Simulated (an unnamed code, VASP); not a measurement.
**CsI: VASP beside the unnamed code**

One calculation is typed for both programs; each brings its own data sets. How far apart do they land? The cell is taken from a series of runs on this material, whose earlier steps may have relaxed, scaled, displaced or heated it; both programs get it as it stands.

Calculated with the unnamed code; plane waves, with VASP 6.6.1 beside it; r2SCAN.

**1. The structure**

Symmetry: Pm-3m, No. 221, cubic system. The conventional cell has a = 4.567 Å, b = 4.567 Å, c = 4.567 Å, α = 90.00°, β = 90.00°, γ = 90.00°. Cs has 8 I at 3.95 Å nearest. I has 8 Cs at 3.95 Å nearest. Farther neighbours and most contacts between anions are not listed.

As a file:

```xyz
2
Lattice="4.5667 0.0000 0.0000 0.0000 4.5667 0.0000 0.0000 0.0000 4.5667" Properties=species:S:1:pos:R:3 pbc="T T T"
Cs    0.0000    0.0000    0.0000
I     2.2833    2.2833    2.2833
```

**2. VASP: single point, r2SCAN**

A single point takes one fixed geometry, so differences don't come from the geometry; what else differs is listed under the comparison.

Lines of VASP's logs that name or quote its potential files are left out.

Input file INCAR:

```
SYSTEM = CsI
PREC = Accurate
ENCUT = 440
EDIFF = 1E-06
NELM = 120
ISMEAR = 0
SIGMA = 0.01
LREAL = .FALSE.
ALGO = Normal
METAGGA = R2SCAN
LASPH = .TRUE.
NBANDS = 14
LORBIT = 11
LWAVE = .FALSE.
LCHARG = .FALSE.
ISIF = 2
GGA_COMPAT = .FALSE.
EFERMI = MIDGAP
LMIXTAU = .TRUE.
```

Input file POSCAR:

```
CsI
1.0
    4.5667000000      0.0000000000      0.0000000000
    0.0000000000      4.5667000000      0.0000000000
    0.0000000000      0.0000000000      4.5667000000
Cs I
1 1
Direct
    0.0000000000      0.0000000000      0.0000000000
    0.5000000000      0.5000000000      0.5000000000
```

Input file KPOINTS:

```
Automatic mesh
0
Gamma
5 5 5
0 0 0
```

PAW data sets: Cs_sv and I (PBE family, release 64).

Started as:

```console
mpirun -np 1 vasp_std
```

Numbers of over 12 decimals in the logs are rounded to 6 here.

Log:

```text
[banner, memory and clock lines left out]
running    1 mpi-ranks, on    1 nodes
 distrk:  each k-point on    1 cores,    1 groups
 distr:  one band on    1 cores,    1 groups

 POSCAR found type information on POSCAR CsI
 POSCAR found :  2 types and       2 ions
|                                                                             |
|               ----> ADVICE to this user running VASP <----                  |
|                                                                             |
|     You enforced a specific xc type in the INCAR file but a different       |
|     [... a line on the potential file left out ...]
|     I HOPE YOU KNOW WHAT YOU ARE DOING!                                     |
|                                                                             |

 LDA part: xc-table for (None), standard interpolation
 POSCAR, INCAR and KPOINTS ok, starting setup
 FFT: planning ... GRIDC
 FFT: planning ... GRID_SOFT
 FFT: planning ... GRID
 WAVECAR not read
 entering main loop
       N       E                     dE             d eps       ncg     rms          rms(c)
DAV:   1     0.278041570665E+02    0.27804E+02   -0.58586E+03   280   0.851E+02
DAV:   2    -0.499782244798E+02   -0.77782E+02   -0.73214E+02   390   0.146E+02
DAV:   3    -0.562259241778E+02   -0.62477E+01   -0.62333E+01   376   0.453E+01
DAV:   4    -0.562991921248E+02   -0.73268E-01   -0.73262E-01   340   0.605E+00
DAV:   5    -0.562999015656E+02   -0.70944E-03   -0.70943E-03   376   0.540E-01    0.210E+00
DAV:   6    -0.537128454733E+02    0.25871E+01   -0.39986E-01   322   0.485E+00    0.198E+00
DAV:   7    -0.526094577429E+02    0.11034E+01   -0.39151E-01   286   0.421E+00    0.728E-01
DAV:   8    -0.530806441451E+02   -0.47119E+00   -0.26952E-01   292   0.483E+00    0.389E-01
DAV:   9    -0.529793193865E+02    0.10132E+00   -0.16906E-01   280   0.368E+00    0.261E-01
DAV:  10    -0.530125979530E+02   -0.33279E-01   -0.17028E-01   280   0.384E+00    0.360E-01
DAV:  11    -0.530665074673E+02   -0.53910E-01   -0.20965E-02   304   0.145E+00    0.141E-01
DAV:  12    -0.531146890184E+02   -0.48182E-01   -0.55010E-02   280   0.261E+00    0.108E-01
DAV:  13    -0.531141708772E+02    0.51814E-03   -0.51611E-04   358   0.174E-01    0.855E-02
DAV:  14    -0.531172800028E+02   -0.31091E-02   -0.86115E-03   280   0.916E-01    0.404E-02
DAV:  15    -0.531187291975E+02   -0.14492E-02   -0.59210E-04   280   0.238E-01    0.995E-03
DAV:  16    -0.531196566345E+02   -0.92744E-03   -0.38681E-04   280   0.208E-01    0.543E-03
DAV:  17    -0.531196779354E+02   -0.21301E-04   -0.19540E-05   328   0.463E-02    0.277E-03
DAV:  18    -0.531196830471E+02   -0.51117E-05   -0.23199E-06   322   0.185E-02    0.257E-03
DAV:  19    -0.531196816456E+02    0.14016E-05   -0.11602E-06   220   0.105E-02    0.195E-03
DAV:  20    -0.531196833858E+02   -0.17403E-05   -0.18247E-06   240   0.118E-02    0.167E-03
DAV:  21    -0.531196833236E+02    0.62237E-07   -0.16666E-07   140   0.345E-03
   1 F= -.53119683E+02 E0= -.53119683E+02  d E =0.000000E+00
```

OUTCAR, selected parts (step 2):

```text
ion  position               nearest neighbor table
   1  0.000  0.000  0.000-
   2  0.500  0.500  0.500-

  LATTYP: Found a simple cubic cell.
 ALAT       =     4.5667000000

 Subroutine GETGRP returns: Found 48 space group operations
 (whereof 48 operations were pure point group operations)

The static configuration has the point symmetry O_h .

 Found     10 irreducible k-points:

   k-points           NKPTS =     10   k-points in BZ     NKDIM =     10   number of bands    NBANDS=     14

   dimension x,y,z NGX =    32 NGY =   32 NGZ =   32
   dimension x,y,z NGXF=    64 NGYF=   64 NGZF=   64

   ENCUT  =  440.0 eV  32.34 Ry    5.69 a.u.   7.81  7.81  7.81*2*pi/ulx,y,z

   NELECT =      16.0000    total number of electrons

 k-points in reciprocal lattice and weights: Automatic mesh
   0.00000000  0.00000000  0.00000000       0.008
   0.20000000  0.00000000  0.00000000       0.048
   0.40000000  0.00000000  0.00000000       0.048
   0.20000000  0.20000000  0.00000000       0.096
   0.40000000  0.20000000  0.00000000       0.192
   0.40000000  0.40000000  0.00000000       0.096
   0.20000000  0.20000000  0.20000000       0.064
   0.40000000  0.20000000  0.20000000       0.192
   0.40000000  0.40000000  0.20000000       0.192
   0.40000000  0.40000000  0.40000000       0.064

 average (electrostatic) potential at core
       1 -54.8177       2 -98.1009

 E-fermi :   2.7891

 k-point     1 :       0.0000    0.0000    0.0000
  band No.  band energies     occupation
    ...
      4      -6.7787      2.00000
      5      -6.7787      2.00000
      6       0.4241      2.00000
      7       0.4241      2.00000
      8       0.4241      2.00000
      9       5.1107      0.00000
     10       5.1230      0.00000
     11       5.1230      0.00000
     12       8.9128      0.00000
     13       8.9128      0.00000
    ...

 k-point     2 :       0.2000    0.0000    0.0000
  band No.  band energies     occupation
    ...
      4      -6.7566      2.00000
      5      -6.7566      2.00000
      6      -0.1837      2.00000
      7       0.3734      2.00000
      8       0.3734      2.00000
      9       5.3681      0.00000
     10       5.7998      0.00000
     11       6.0856      0.00000
     12       8.8174      0.00000
     13       8.8174      0.00000
    ...

 k-point     3 :       0.4000    0.0000    0.0000
  band No.  band energies     occupation
    ...
      4      -6.7203      2.00000
      5      -6.7203      2.00000
      6      -0.9299      2.00000
      7       0.2882      2.00000
      8       0.2882      2.00000
      9       5.9856      0.00000
     10       7.2841      0.00000
     11       7.5932      0.00000
     12       8.1738      0.00000
     13       8.9663      0.00000
    ...

  Total        0.2425389      0.2425389      0.2425389      0.0000000      0.0000000      0.0000000
  in kB        4.0802290      4.0802290      4.0802290      0.0000000      0.0000000      0.0000000
  external PRESSURE =       4.0802290 kB  Pullay stress =       0.0000000 kB

  energy-cutoff  :      440.00
  volume of cell :       95.24
      direct lattice vectors                 reciprocal lattice vectors
     4.566700000  0.000000000  0.000000000     0.218976504  0.000000000  0.000000000
     0.000000000  4.566700000  0.000000000     0.000000000  0.218976504  0.000000000
     0.000000000  0.000000000  4.566700000     0.000000000  0.000000000  0.218976504

 POSITION                                       TOTAL-FORCE (eV/Angst)
 -----------------------------------------------------------------------------------
      0.00000      0.00000      0.00000         0.000000      0.000000      0.000000
      2.28335      2.28335      2.28335         0.000000      0.000000      0.000000
 -----------------------------------------------------------------------------------
    total drift:                                0.000000      0.000000     -0.000000

  FREE ENERGIE OF THE ION-ELECTRON SYSTEM (eV)
  ---------------------------------------------------
  free  energy   TOTEN  =       -53.1196833236 eV

  energy  without entropy=      -53.1196833236  energy(sigma->0) =      -53.11968332

 total charge
# of ion       s       p       d       tot
------------------------------------------
    1        1.857   4.715   0.026   6.598
    2        1.494   2.885   0.002   4.381
--------------------------------------------------
tot          3.351   7.599   0.028  10.978

[... 3 further parts left out ...]
```

The run ends at a pressure of 0.41 GPa.

**3. The unnamed code: single point, r2SCAN**

The unnamed code runs on its default PAW (the set named soft_2) files.

The same cell, functional and mesh now go to the unnamed code, which takes its cutoff from its data sets.

Input file input.yaml:

```yaml
crystal:
  lattice:
    - [4.5667, 0.0, 0.0]
    - [0.0, 4.5667, 0.0]
    - [0.0, 0.0, 4.5667]
  atoms:
    - { symbol: Cs, position: [0.0, 0.0, 0.0] }
    - { symbol: I, position: [0.5, 0.5, 0.5] }
kpoints:
  mp_grid: { grid: [5, 5, 5] }
  band_path:
    path:
      - [[0.0, 0.0, 0.0], [0.0, 0.5, 0.0], [0.5, 0.5, 0.0], [0.0, 0.0, 0.0], [0.5, 0.5, 0.5], [0.0, 0.5, 0.0]]
      - [[0.5, 0.5, 0.0], [0.5, 0.5, 0.5]]
    npoints: 10
scf:
  occupations: { method: fixed }
  n_extra_bands: 6
hamiltonian:
  xc: r2scan
  pseudopotentials: { kind: paw }
output:
  optics:
    e_range: [0, 14]
    de: 0.025
    sigma: 0.1
    nscf_kmesh: { grid: [8, 8, 8] }
    kdotp_interpolation: "on"
    bands: { spectra_wanted_up_to: 14 }
  write_bands: true
```

Started as:

```console
dft run input.yaml --threads 4 --pin off --max-ram 8192MiB --backend cpu --events-out ev --progress --plain --runs-dir out
```

Log:

```text
scf.n_extra_bands = 6 over 13 filled bands (N_el = 26.0): the run solves 19 bands
Engine: dft, aarch64-unknown-linux-gnu
Pseudopotentials: kind: paw
Pseudopotential: Cs, paw, valence charge 9, recommended cutoff 500 eV (meta_gga), Cs.paw
Pseudopotential: I, paw, valence charge 17, recommended cutoff 500 eV (meta_gga), I.paw
Functional definition: r2SCAN
  parameter k0 = 0.174
  parameter k1 = 0.065
  parameter a1 = 4.9479
  exchange = r2scan_x(k0 = k0, k1 = k1, a1 = a1)
  correlation = r2scan_c
Crystal: 2 atoms, lattice volume = 95.237 Å³
Basis set: ecut = 500 eV, 2469 PW (Γ), exchange–correlation on 144×144×144 points (64 copies of the dense FFT grid, shifted against one another)
Bands: 19, of which v1, the nominal top of the filled ones, is band 13 counted from 1 (12 counted from 0)
Symmetry: 48 space group operations
Space group: Pm-3m (ITA 221), of the structure as read, at distance tolerance 4.6e-5 Å
k-points: 10 of 125
Non-local potential: Cs, projectors of the file, l = 0: 3, l = 1: 2, l = 2: 2, l = 3: 2
Non-local potential: I, projectors of the file, l = 0: 2, l = 1: 2, l = 2: 2, l = 3: 2
PAW form: soft (Blöchl's): semilocal exchange-correlation on the pseudo side does not see the compensation charge
PAW frozen core: Cs, regenerated for the run's functional (the file was generated under x = pbe(κ = 0.804, μ = 0.219515), c = pbe(β = 0.066725))
PAW frozen core: I, regenerated for the run's functional (the file was generated under x = pbe(κ = 0.804, μ = 0.219515), c = pbe(β = 0.066725))
PAW one-centre angular grid: Cs, 302 points (default); XC on 160 Gauss nodes
PAW one-centre angular grid: I, 590 points (default); XC on 160 Gauss nodes
Initial density: superposition of atomic densities (neutral atoms: chi_scale 0, normalization atom), corrected by the library's trained network
Initial wavefunctions: pseudopotential atomic-orbital guess
Functional: x = r2scan, c = r2scan; τ floored in thin density (d = 2e-4 eV/Å³)
SCF iter   1: F=—  HF=-13217.492469 eV  |F-HF|=—  |Δ(HF+E_count)|=         —  Δρ=2.49e-3  dr2=6.43e-3  dr2_τ=6.70e-4  ethr=1.77e-3  ⟨swp⟩=5.7  Hψ=864  notcnv=0  defer=37
preconditioner: auto → Resta (q_TF=auto, 2.197 Å⁻¹)  ε∞=2.4  [insulator: Δε(μ)=4.702 eV  Ē_g=12.205 eV  n_scr=18 (ndim 8)  ℏωp=14.2 eV  f_vac=0.023  ε∞_Penn≈2.4]
SCF iter   2: F=—  HF=-13217.504901 eV  |F-HF|=—  |Δ(HF+E_count)|=   1.24e-2  Δρ=1.20e-3  dr2=1.59e-3  dr2_τ=7.27e-5  ethr=2.47e-5  ⟨swp⟩=3.0  Hψ=398  notcnv=0  defer=39
SCF iter   3: F=—  HF=-13217.504509 eV  |F-HF|=—  |Δ(HF+E_count)|=   3.92e-4  Δρ=2.23e-4  dr2=4.56e-5  dr2_τ=5.97e-6  ethr=6.10e-6  ⟨swp⟩=2.9  Hψ=387  notcnv=0  defer=38
SCF iter   4: F=—  HF=-13217.504537 eV  |F-HF|=—  |Δ(HF+E_count)|=   2.87e-5  Δρ=9.79e-5  dr2=1.48e-5  dr2_τ=2.07e-7  ethr=1.76e-7  ⟨swp⟩=2.4  Hψ=332  notcnv=0  defer=38
SCF iter   5: F=—  HF=-13217.504538 eV  |F-HF|=—  |Δ(HF+E_count)|=   7.23e-7  Δρ=1.96e-5  dr2=5.24e-7  dr2_τ=1.68e-8  ethr=5.70e-8  ⟨swp⟩=2.0  Hψ=303  notcnv=0  defer=38
SCF iter   6: F=—  HF=-13217.504538 eV  |F-HF|=—  |Δ(HF+E_count)|=   3.66e-7  Δρ=4.18e-6  dr2=2.69e-8  dr2_τ=4.28e-10  ethr=2.01e-9  ⟨swp⟩=2.0  Hψ=238  notcnv=0  defer=36
SCF iter   7: F=—  HF=-13217.504538 eV  |F-HF|=—  |Δ(HF+E_count)|=   4.53e-9  Δρ=5.90e-7  dr2=4.08e-10  dr2_τ=2.26e-11  ethr=1.03e-10  ⟨swp⟩=2.0  Hψ=303  notcnv=0  defer=36
SCF iter   8: F=—  HF=-13217.504538 eV  |F-HF|=—  |Δ(HF+E_count)|=  5.20e-10  Δρ=9.71e-8  dr2=1.22e-11  dr2_τ=2.22e-13  ethr=1.57e-12  ⟨swp⟩=2.0  Hψ=243  notcnv=0  defer=36
SCF iter   9: F=-13217.504538 eV  HF=-13217.504538 eV  |F-HF|=1.09e-11  |Δ(HF+E_count)|=  1.46e-11  Δρ=1.09e-8  dr2=1.09e-13  dr2_τ=6.54e-15  ethr=1.00e-12  ⟨swp⟩=10.3  Hψ=909  notcnv=0
SCF 1 converged in 9 iterations: F = -13217.504538 eV  dr2 = 1.09e-13
  greatest PAW one-centre occupation: 0.999 electrons in one spin orbital (limit 2), on the I atom at site 1 (counted from 0), in its partial waves of l = 2
NSCF: frozen V_eff on 62 k-points
NSCF: frozen V_eff on 35 k-points
output.optics: what the bands over the 40 summed would add to eps1, eps2 and the energy-loss function is held between a lower and an upper bound (6 Lanczos steps). eps1, eps2 and their loss function (loss_summed_bands) are given on every row as the summed bands alone make them. Along an axis, on a row where the two bounds hold the loss function to about 1 % of the greater of itself and 0.5 % of |1/eps|, its cell (loss_completed) is given, with the completed eps1 and eps2 that it is formed of (a cell that is left empty reads nan in the table and null in the record). The two bounds hold it so along every axis on all 561 rows up to 14.000 eV. [rest of the remark cut]
SCF converged after 9 iterations
Free energy (F): -13217.504538 eV
Harris-Foulkes:  -13217.504538 eV  (|F-HF|=1.09e-11)
Internal energy: -13217.504538 eV  (E = F + TS)
E sigma→0 (E₀):  -13217.504538 eV
Fermi energy:    3.632896 eV
--- Per-component energies (eV) ---
  E_band       = -453.601348
  E_kinetic    = 331.644137
  E_local      = -2446.680718  (includes V_loc(G=0)·N_el)
  E_nonlocal   = -60.797711
  E_hartree    = 1217.277164
  E_xc         = -284.300697
  E_vxc        = -278.462407  (∫ρ·V_xc dr)
  E_paw        = -9932.779505  (= ΣΔE_a)
  E_vpaw       = -448.731051  (= ΣTr[D̂ρ^β])
  E_aug_tail   = -0.000032  (compensation charges beyond the density's cutoff)
  E_vtau       = 14.872109  (kinetic-family band-sum trace: ∫τ·v_τ [+ j·A + Jᵃ·Aᵃ] dr)
  E_ewald      = -2041.990108
  E_core_change = 0.122932  (= ΣΔE_core)
  E_smearing   = -0.000000  (= −TS)
  E_closure    = 0.000000  (closes the sum)
  Σ components = -13217.504538   (vs F -13217.504538, Δ=0.00e0)
--- Band table (eV; the first three rows and the last of 10) ---
  k-point 0: bands = [... 9 lower, -3.6028, 3.5911, 3.5911, 3.5911, 8.2940, 8.3022, 8.3022, 12.1052, ... 2 higher]
  k-point 1: bands = [... 9 lower, -3.5808, 2.9863, 3.5418, 3.5418, 8.5446, 8.9782, 9.2614, 11.9899, ... 2 higher]
  k-point 2: bands = [... 9 lower, -3.5444, 2.2426, 3.4589, 3.4589, 9.1603, 10.4627, 10.7679, 11.2610, ... 2 higher]
  k-point 9: bands = [... 9 lower, -3.8361, 2.4886, 2.4886, 2.6179, 10.3844, 10.9734, 10.9734, 12.1405, ... 2 higher]
```

Wall time 22 s (4 threads of Arm Neoverse V1, shared host); peak memory 1.1 GiB.

Reading the cycles: dr2 is the Hartree energy of the density residual (eV), the measure of convergence; HF is the Harris–Foulkes estimate of the energy, which meets the free energy F at convergence.

**4. Differences**

Known differences besides the potentials themselves: VASP keeps PBE cores, the unnamed code makes them for the functional; fixed occupations in the unnamed code, narrow Gaussian smearing in VASP; the data sets hold 26 valence electrons in the unnamed code (on its default PAW (the set named soft_2) files) and 16 in VASP; the cutoff is 500 eV in the unnamed code and 440 eV in VASP. Total energies have different zeros and are not compared.

Compared:

```
              quantity  unnamed  VASP  difference
gap on the k mesh (eV)   4.661  4.643      +0.018
```

A gap on the mesh is an upper bound, since the band edges may lie between its points.

**5. What came out**

| Item | Value |
| --- | --- |
| difference in gap on the k mesh (single point, r2SCAN) | 0.018 eV |

What this shows: The difference in gap on the k mesh is 0.018 eV (single point, r2SCAN), within the 0.08 eV picked in this series as the mark of a large difference. The data sets hold unlike numbers of valence electrons (26 in the unnamed code and 16 in VASP), so part of the differences may come from the potentials. How closely two codes agree says nothing of how well the functional describes the real material.

[Lines on the potential files, build, host, timing and source positions are cut from VASP's logs without a mark.]

[Logs are printed without paths, hosts, clocks, repeated set-up lines and the standing remarks that a program may print on its own settings, such as how far it seeks lower states.]

[Hosts, paths, dates, database ids (printed as entryN), source tags and the programs' standing remarks are cut or masked in the printed files.]

[VASP runs that did not converge can be left out without a line of their own.]
